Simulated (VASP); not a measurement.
# Y2C (R-3m) in VASP: further runs

Aim: see how the results for Y2C move with the level of theory and the settings. Levels: PBEsol, LDA, BLYP. Tasks: single point.

Program: VASP 6.6.1. These are calculated values, not measurements. Logs are shortened: lines on timing, memory, paths and dates and some standing lists are left out, and cuts for length are marked.

## (1) The cell of the first run

The structure is trigonal, space group R-3m (No. 166). Conventional cell: a = 3.625 Å, b = 3.625 Å, c = 17.964 Å, α = 90.00°, β = 90.00°, γ = 120.00°. Within 3.7 Å of Y (site symmetry 3m) lie 3 C at 2.49 Å and 9 Y at 3.42 to 3.62 Å. Within 3.3 Å of C (site symmetry -3m) lie 6 Y at 2.49 Å.

## (2) Single point, PBEsol

File INCAR:

```
  PREC = Accurate
  ENCUT = 520
  EDIFF = 1E-6
  ISMEAR = -1
  SIGMA = 0.1
  LREAL = False
  LASPH = True
  NELM = 60
  ALGO = Normal
  ISIF = 2
  LWAVE = False
  LCHARG = True
  GGA = PS
  LELF = True
  LVHAR = True
  NBANDS = 20
```

File KPOINTS:

```
Automatic mesh
0
Gamma
  8 8 8
```

File POSCAR:

```
Y2C
1.0
    1.8124150000      1.0463982900      5.9880000000
   -1.8124150000      1.0463982900      5.9880000000
    0.0000000000     -2.0927965800      5.9880000000
Y C
2 1
Direct
    0.2579300000      0.2579300000      0.2579300000
    0.7420700000      0.7420700000      0.7420700000
    0.0000000000      0.0000000000      0.0000000000
```

Potentials or basis: VASP PAW PBE potentials, release 64 (Y_sv, C).

Started as:

```
cat potpaw_PBE.64/Y_sv/POTCAR potpaw_PBE.64/C/POTCAR > POTCAR
mpirun -np 1 vasp_std > vasp.out
```

OUTCAR:

```text
PREC = Accurate
   ENCUT = 520
   EDIFF = 1E-6
   ISMEAR = -1
   LREAL = False
   LASPH = True
   NELM = 60
   ISIF = 2
   GGA = PS

 ion  position               nearest neighbor table
   1  0.258  0.258  0.258-   3 2.49   3 2.49   3 2.49   2 3.42   2 3.42   2 3.42   2 3.89   2 3.89
                             2 3.89
   2  0.742  0.742  0.742-   3 2.49   3 2.49   3 2.49   1 3.42   1 3.42   1 3.42   1 3.89   1 3.89
                             1 3.89
   3  0.000  0.000  0.000-   2 2.49   2 2.49   1 2.49   1 2.49   2 2.49   1 2.49

  LATTYP: Found a trigonal (rhomboedric) cell.
 ALAT       =     6.3431807095
 COS(alpha) =     0.8367207021

  Lattice vectors:

 A1 = (   1.8124150000,   1.0463982900,   5.9880000000)
 A2 = (  -1.8124150000,   1.0463982900,   5.9880000000)
 A3 = (   0.0000000000,  -2.0927965800,   5.9880000000)

Analysis of symmetry for initial positions (statically):
=====================================================================
 Subroutine PRICEL returns:
 Original cell was already a primitive cell.

 Routine SETGRP: Setting up the symmetry group for a
 trigonal (rhombohedral) supercell.

 Subroutine GETGRP returns: Found 12 space group operations
 (whereof 12 operations were pure point group operations)
 out of a pool of 12 trial point group operations.

The static configuration has the point symmetry D_3d.

Analysis of symmetry for dynamics (positions and initial velocities):
=====================================================================
 Subroutine PRICEL returns:
 Original cell was already a primitive cell.

 Routine SETGRP: Setting up the symmetry group for a
 trigonal (rhombohedral) supercell.

 Subroutine GETGRP returns: Found 12 space group operations
 (whereof 12 operations were pure point group operations)
 out of a pool of 12 trial point group operations.

The dynamic configuration has the point symmetry D_3d.

 Subroutine INISYM returns: Found 12 space group operations
 (whereof 12 operations are pure point group operations),
 and found     1 'primitive' translations

----------------------------------------------------------------------------------------

                                     Primitive cell

  volume of cell :      68.1377

  direct lattice vectors                    reciprocal lattice vectors
     1.812415000  1.046398290  5.988000000     0.275875007  0.159276509  0.055666889
    -1.812415000  1.046398290  5.988000000    -0.275875007  0.159276509  0.055666889
     0.000000000 -2.092796580  5.988000000     0.000000000 -0.318553018  0.055666889

  length of vectors
     6.343180710  6.343180710  6.343180710     0.323380315  0.323380315  0.323380315

  position of ions in fractional coordinates (direct lattice)
     0.257930000  0.257930000  0.257930000
     0.742070000  0.742070000  0.742070000
     0.000000000  0.000000000  0.000000000

  ion indices of the primitive-cell ions
   primitive index   ion index
                 1           1
                 2           2
                 3           3

----------------------------------------------------------------------------------------

 KPOINTS: Automatic mesh

Automatic generation of k-mesh.
 Grid dimensions read from file:
 generate k-points for:    8    8    8

 Generating k-lattice:

  Cartesian coordinates                     Fractional coordinates (reciprocal lattice)
     0.034484376  0.019909564  0.006958361     0.125000000  0.000000000  0.000000000
    -0.034484376  0.019909564  0.006958361     0.000000000  0.125000000  0.000000000
     0.000000000 -0.039819127  0.006958361     0.000000000  0.000000000  0.125000000

  Length of vectors
     0.040422539  0.040422539  0.040422539

  Shift w.r.t. Gamma in fractional coordinates (k-lattice)
     0.000000000  0.000000000  0.000000000

 Subroutine IBZKPT returns following result:
 ===========================================

 Found     65 irreducible k-points:

 Following reciprocal coordinates:
            Coordinates               Weight
  0.000000  0.000000  0.000000      1.000000
  0.125000  0.000000  0.000000      6.000000
  0.250000  0.000000  0.000000      6.000000
  0.375000  0.000000  0.000000      6.000000
  0.500000  0.000000  0.000000      3.000000
  0.125000  0.125000  0.000000      6.000000
[... 16 lines left out ...]
  0.250000  0.125000  0.125000      6.000000
  0.375000  0.125000  0.125000      6.000000
 [... further k-points ...]
   k-points           NKPTS =     65   k-points in BZ     NKDIM =     65   number of bands    NBANDS=     20
   number of dos      NEDOS =    301   number of ions     NIONS =      3
   total plane-waves  NPLWV = 110592
   dimension x,y,z NGX =    48 NGY =   48 NGZ =   48
   dimension x,y,z NGXF=    96 NGYF=   96 NGZF=   96
   ions per type =               2   1
   NGX,Y,Z   is equivalent  to a cutoff of  12.58, 12.58, 12.58 a.u.
   NGXF,Y,Z  is equivalent  to a cutoff of  25.16, 25.16, 25.16 a.u.
 SYSTEM =  unknown system
   PREC   = accura    normal or accurate (medium, high low for compatibility)
   ISTART =      0    job   : 0-new  1-cont  2-samecut
   ICHARG =      2    charge: 1-file 2-atom 10-const
   ISPIN  =      1    spin polarized calculation?
   LNONCOLLINEAR =      F non collinear calculations
   LSORBIT =      F    spin-orbit coupling
   LASPH  =      T    aspherical Exc in radial PAW
   ENCUT  =  520.0 eV  38.22 Ry    6.18 a.u.  11.79 11.79 11.79*2*pi/ulx,y,z
   NELM   =     60;   NELMIN=  2; NELMDL= -5     # of ELM steps
   EDIFF  = 0.1E-05   stopping-criterion for ELM
   LREAL  =      F    real-space projection
[... 7 lines left out ...]
   TEBEG  =    0.0;   TEEND  =   0.0 temperature during run
   PSTRESS=    0.0 pullay stress
   NELECT =      26.0000    total number of electrons
   NUPDOWN=      -1.0000    fix difference up-down
   EMIN   =  10.00;   EMAX   =-10.00  energy-range for DOS
   EFERMI =   0.00;   METHOD = LEGACY
   ISMEAR =    -1;   SIGMA  =   0.10  broadening in eV -4-tet -1-fermi 0-gaus
   EFERMI_NEDOS =   21; number of points for ismear=-14 and -15
   IALGO  =     38    algorithm
   IMIX   =      4    mixing-type and parameters
     AMIX     =   0.40;   BMIX     =  1.00
     AMIX_MAG =   1.60;   BMIX_MAG =  1.00
  volume/ion in A,a.u.               =      22.71       153.27
  Fermi-wavevector in a.u.,A,eV,Ry     =   1.187417  2.243893 19.183669  1.409960
  Thomas-Fermi vector in A             =   2.323569
   LORBIT       =      0    0 simple, 1 ext, 2 COOP (PROOUT), +10 PAW based schemes
   GGA     = PS    functional components
   LHFCALC =     F    Hartree Fock is set to
   AEXX    =    0.0000 exact exchange contribution
   IVDW    =     0    specifies the selected vdW correction
   LEPSILON=     F    determine dielectric tensor
   LRPA    =     F    only Hartree local field effects (RPA)
 non-spin polarized calculation
  energy-cutoff  :      520.00
  volume of cell :       68.14
 maximum number of plane-waves:      1853
   NGX = 23   NGY = 23   NGZ = 23

 number of electron      26.0000000 magnetization

 Free energy of the ion-electron system (eV)
  ---------------------------------------------------
  ext. energy  EPLUGINS =         0.00000000
  ---------------------------------------------------
  free energy    TOTEN  =       -24.27662721 eV

  energy without entropy =      -24.18930920  energy(sigma->0) =      -24.23296821

 E-fermi :   3.1948     XC(G=0):  -9.9892

 val. band max:        3.1779377696   @ k =  -0.3750   0.2500   0.2500
 cond. band min:       3.2109407605   @ k =   0.5000   0.3750  -0.0000
 fundamental gap:      0.0330029908
 Fermi energy:         3.1948049649

 k-point     1 :       0.0000    0.0000    0.0000
  band No.  band energies     occupation
      1     -38.7180      2.00000
      2     -38.6444      2.00000
      3     -19.1020      2.00000
      4     -18.5682      2.00000
      5     -18.5682      2.00000
      6     -18.4941      2.00000
[... 12 lines left out ...]
     19       7.3653      0.00000
     20       8.0516      0.00000

 k-point     2 :       0.1250    0.0000    0.0000
  band No.  band energies     occupation
      1     -38.7093      2.00000
      2     -38.6410      2.00000
      3     -19.0740      2.00000
      4     -18.6412      2.00000
      5     -18.5868      2.00000
      6     -18.5599      2.00000
[... 12 lines left out ...]
     19       7.5546      0.00000
     20       8.3974      0.00000

 k-point     3 :       0.2500    0.0000    0.0000
  band No.  band energies     occupation
      1     -38.6872      2.00000
      2     -38.6339      2.00000
      3     -19.0115      2.00000
      4     -18.8048      2.00000
      5     -18.6999      2.00000
      6     -18.6305      2.00000
[... 12 lines left out ...]
     19       7.5019      0.00000
     20       8.2289      0.00000

 k-point     4 :       0.3750    0.0000    0.0000
  band No.  band energies     occupation
      1     -38.6618      2.00000
      2     -38.6299      2.00000
      3     -19.0209      2.00000
      4     -18.9350      2.00000
      5     -18.7613      2.00000
      6     -18.6726      2.00000
[... 12 lines left out ...]
     19       8.1718      0.00000
     20       8.4112      0.00000

 k-point     5 :       0.5000    0.0000    0.0000
  band No.  band energies     occupation
      1     -38.6479      2.00000
      2     -38.6317      2.00000
      3     -19.0707      2.00000
      4     -18.9784      2.00000
      5     -18.7178      2.00000
      6     -18.6898      2.00000
[... 12 lines left out ...]
     19       8.3505      0.00000
     20       8.4572      0.00000

 k-point     6 :       0.1250    0.1250    0.0000
  band No.  band energies     occupation
      1     -38.7088      2.00000
      2     -38.6415      2.00000
      3     -19.0703      2.00000
      4     -18.6399      2.00000
      5     -18.5916      2.00000
      6     -18.5645      2.00000
[... 12 lines left out ...]
     19       7.3296      0.00000
     20       8.5955      0.00000

 k-point     7 :       0.2500    0.1250    0.0000
  band No.  band energies     occupation
      1     -38.6932      2.00000
      2     -38.6365      2.00000
      3     -19.0246      2.00000
      4     -18.7411      2.00000
      5     -18.6943      2.00000
      6     -18.5977      2.00000
[... 12 lines left out ...]
     19       7.7567      0.00000
     20       8.3441      0.00000
[... 277 lines left out ...]
 k-point    20 :      -0.3750    0.3750    0.0000
  band No.  band energies     occupation
      1     -38.6405      2.00000
      2     -38.6305      2.00000
      3     -19.0345      2.00000
      4     -18.9532      2.00000
      5     -18.8655      2.00000
      6     -18.7192      2.00000
[... 12 lines left out ...]
     19       8.4675      0.00000
     20       9.0068      0.00000

 k-point    21 :       0.5000    0.5000    0.0000
  band No.  band energies     occupation
      1     -38.6518      2.00000
      2     -38.6278      2.00000
      3     -19.1228      2.00000
      4     -19.0353      2.00000
      5     -18.7150      2.00000
      6     -18.6822      2.00000
[... 12 lines left out ...]
     19       8.5507      0.00000
     20       9.0293      0.00000

 k-point    22 :       0.1250    0.1250    0.1250
  band No.  band energies     occupation
      1     -38.7165      2.00000
      2     -38.6459      2.00000
      3     -19.0863      2.00000
      4     -18.5665      2.00000
      5     -18.5665      2.00000
      6     -18.4958      2.00000
[... 12 lines left out ...]
     19       7.3791      0.00000
     20       8.0602      0.00000

 k-point    23 :       0.2500    0.1250    0.1250
  band No.  band energies     occupation
      1     -38.7070      2.00000
      2     -38.6434      2.00000
      3     -19.0516      2.00000
      4     -18.6438      2.00000
      5     -18.5806      2.00000
      6     -18.5646      2.00000
[... 12 lines left out ...]
     19       7.6568      0.00000
     20       7.8945      0.00000

 k-point    24 :       0.3750    0.1250    0.1250
  band No.  band energies     occupation
      1     -38.6845      2.00000
      2     -38.6366      2.00000
      3     -18.9982      2.00000
      4     -18.8016      2.00000
      5     -18.6963      2.00000
      6     -18.6258      2.00000
[... 12 lines left out ...]
     19       7.7988      0.00000
     20       7.8906      0.00000

 [... further k-points ...]

------------------------ aborting loop because EDIFF is reached ----------------------------------------

  FORCE on cell =-STRESS in cart. coord.  units (eV):
  Direction    XX          YY          ZZ          XY          YZ          ZX
  --------------------------------------------------------------------------------------
  -------------------------------------------------------------------------------------
  Total       -1.5057131     -1.5057131     -0.7356578      0.0000000     -0.0000000      0.0000000
  in kB      -35.4050413    -35.4050414    -17.2981114      0.0000000     -0.0000000      0.0000000
  external PRESSURE =     -29.3693980 kB  Pullay stress =       0.0000000 kB

 VOLUME and BASIS-vectors are now :
 -----------------------------------------------------------------------------
  energy-cutoff  :      520.00
  volume of cell :       68.14
      direct lattice vectors                 reciprocal lattice vectors
     1.812415000  1.046398290  5.988000000     0.275875007  0.159276509  0.055666889
    -1.812415000  1.046398290  5.988000000    -0.275875007  0.159276509  0.055666889
     0.000000000 -2.092796580  5.988000000     0.000000000 -0.318553018  0.055666889

 POSITION                                       TOTAL-FORCE (eV/Angst)
 -----------------------------------------------------------------------------------
      0.00000      0.00000      4.63345         0.000000      0.000000      0.561145
      0.00000      0.00000     13.33055         0.000000      0.000000     -0.561145
      0.00000      0.00000      0.00000         0.000000     -0.000000      0.000000
 -----------------------------------------------------------------------------------
    total drift:                                0.000000      0.000000     -0.000000

  FREE ENERGIE OF THE ION-ELECTRON SYSTEM (eV)
  ---------------------------------------------------
  free  energy   TOTEN  =       -24.2766272111 eV

  energy  without entropy=      -24.1893092018  energy(sigma->0) =      -24.23296821
```

It took 2.3 min on 1 thread of Intel Xeon Platinum 8488C (Sapphire Rapids), shared host; peak memory 0.38 GiB.

Results:

```
Free energy            : -24.2766 eV
Pressure               : -2.9 GPa
Largest force          : 0.561 eV/Å
Band gap on the k mesh : zero (bands 13 and 14 overlap by 0.19 eV)
```

Forces on the atoms (eV/Å):
```
Y    0.000  0.000  0.561
Y    0.000  0.000 -0.561
C    0.000  0.000  0.000
```

Caveat: the PAW data sets were made with another functional, which shifts forces and pressure a little.

## (3) Single point, LDA

File INCAR:

```
ALGO = Normal ; EDIFF = 1E-7
ENCUT = 520 ; GGA = CA
ISIF = 2 ; ISMEAR = -1
LASPH = T ; LCHARG = F
LREAL = F ; LWAVE = F
NBANDS = 20 ; NELM = 100
PREC = Accurate ; SIGMA = 0.1
```

File KPOINTS:

```
k-points
0
Gamma
  8 8 8
```

POSCAR is that of step 2.

Potentials or basis: VASP PAW LDA potentials, release 64 (Y_sv, C).

Started as:

```
cat potpaw_LDA.64/Y_sv/POTCAR potpaw_LDA.64/C/POTCAR > POTCAR
mpirun -np 1 vasp_std > vasp.out
```

Wall time 2.4 min (1 thread of Intel Xeon Platinum 8488C (Sapphire Rapids), shared host); peak memory 0.32 GiB.

The run converged. Its results:

* Free energy: -24.9509 eV
* Pressure: -5.2 GPa
* Largest force: 0.714 eV/Å
* Band gap on the k mesh: zero (bands 13 and 14 overlap by 0.21 eV)

Forces in eV/Å, atoms in the order of the input:
```
Y    0.000  0.000  0.714
Y    0.000  0.000 -0.714
C    0.000  0.000  0.000
```

Stress tensor (GPa, compression positive):
```
-5.83  0.00  0.00
 0.00 -5.83  0.00
 0.00  0.00 -3.84
```

Levels at points of the mesh, in eV from the Fermi level:
```csv
k point,band 9,band 10,band 11,band 12,band 13,band 14,band 15,band 16,band 17,band 18
"(0.00, 0.00, 0.00)",-9.01,-3.32,-1.86,-1.26,-1.26,2.06,2.06,2.21,3.90,3.90
"(0.50, 0.00, 0.00)",-8.30,-2.81,-1.48,-1.07,-0.26,-0.09,0.87,3.38,3.60,4.27
"(0.50, 0.50, 0.00)",-8.32,-3.19,-1.34,-1.18,-0.45,-0.08,1.42,3.70,4.15,5.15
"(0.50, 0.50, 0.50)",-8.86,-3.94,-1.19,-1.19,-0.52,0.96,2.30,2.30,3.74,3.74
```

Caveat: the cell stands under tension.

## (4) Single point, BLYP

File INCAR:

```
AGGAC    = 1.0          
AGGAX    = 1.0          
ALDAC    = 0.0          
ALDAX    = 1.0          
ALGO     = Normal         # electronic algorithm
EDIFF    = 1E-7           # SCF threshold, eV
ENCUT    = 520            # plane-wave cutoff, eV
GGA      = B5             # functional
ISIF     = 2              # what is computed and relaxed
ISMEAR   = -1             # smearing method
LASPH    = T              # aspherical terms in the spheres
LCHARG   = F              # write CHGCAR
LREAL    = F              # projectors in reciprocal space
LWAVE    = F              # write WAVECAR
NBANDS   = 20             # bands
NELM     = 60             # most SCF steps
PREC     = Accurate       # precision mode
SIGMA    = 0.1            # smearing width, eV
```

KPOINTS is that of step 3.

POSCAR is that of step 3.

Potentials or basis: VASP PAW PBE potentials, release 64 (Y_sv, C).

Started as:

```
cat potpaw_PBE.64/Y_sv/POTCAR potpaw_PBE.64/C/POTCAR > POTCAR
mpirun -np 1 vasp_std > vasp.out
```

It took 3.1 min on 1 thread of Intel Xeon Platinum 8488C (Sapphire Rapids), shared host; peak memory 0.38 GiB.

Results (log left out):

| Quantity | Value |
| --- | --- |
| Free energy | -20.6957 eV |
| Pressure | 2.2 GPa |
| Largest force | 0.196 eV/Å |
| Band gap on the k mesh | zero (bands 13 and 14 overlap by 0.19 eV) |

Forces in eV/Å, atoms in the order of the input:
```
Y    0.000  0.000  0.196
Y    0.000  0.000 -0.196
C    0.000  0.000  0.000
```

Stress tensor (GPa, compression positive):
```
1.89 0.00 0.00
0.00 1.89 0.00
0.00 0.00 2.81
```

Levels at points of the mesh, in eV from the Fermi level:
```tsv
k point	band 11	band 12	band 13	band 14	band 15	band 16
(0.00, 0.00, 0.00)	-1.88	-1.34	-1.34	2.01	2.01	2.17
(0.50, 0.00, 0.00)	-1.53	-1.14	-0.21	-0.13	0.90	3.33
(0.50, 0.50, 0.00)	-1.39	-1.26	-0.44	-0.08	1.41	3.69
(0.50, 0.50, 0.50)	-1.27	-1.27	-0.57	1.00	2.24	2.24
```

Caveat: the PAW data sets were made with another functional, which shifts forces and pressure a little.

## (5) Overview

| level | potentials or basis | gap on the mesh (eV) | pressure (GPa) | largest force (eV/Å) |
| --- | --- | --- | --- | --- |
| PBEsol | VASP PAW PBE potentials, release 64 (Y_sv, C) | none | -2.9 | 0.56 |
| LDA | VASP PAW LDA potentials, release 64 (Y_sv, C) | none | -5.2 | 0.71 |
| BLYP | VASP PAW PBE potentials, release 64 (Y_sv, C) | none | 2.2 | 0.20 |

Alike in all rows: task single point; no spin polarisation; cell as given; k mesh 8 × 8 × 8; cutoff (eV) 520; smearing fermi-dirac 0.1 eV.

Caveats: the PAW data sets were made with another functional, which shifts forces and pressure a little (at least some runs); the cell stands under tension (at least some runs).

Absolute energies hang on the potentials; compare differences alone.

The gap in the log of VASP goes by the Fermi energy; the results here count the filled bands.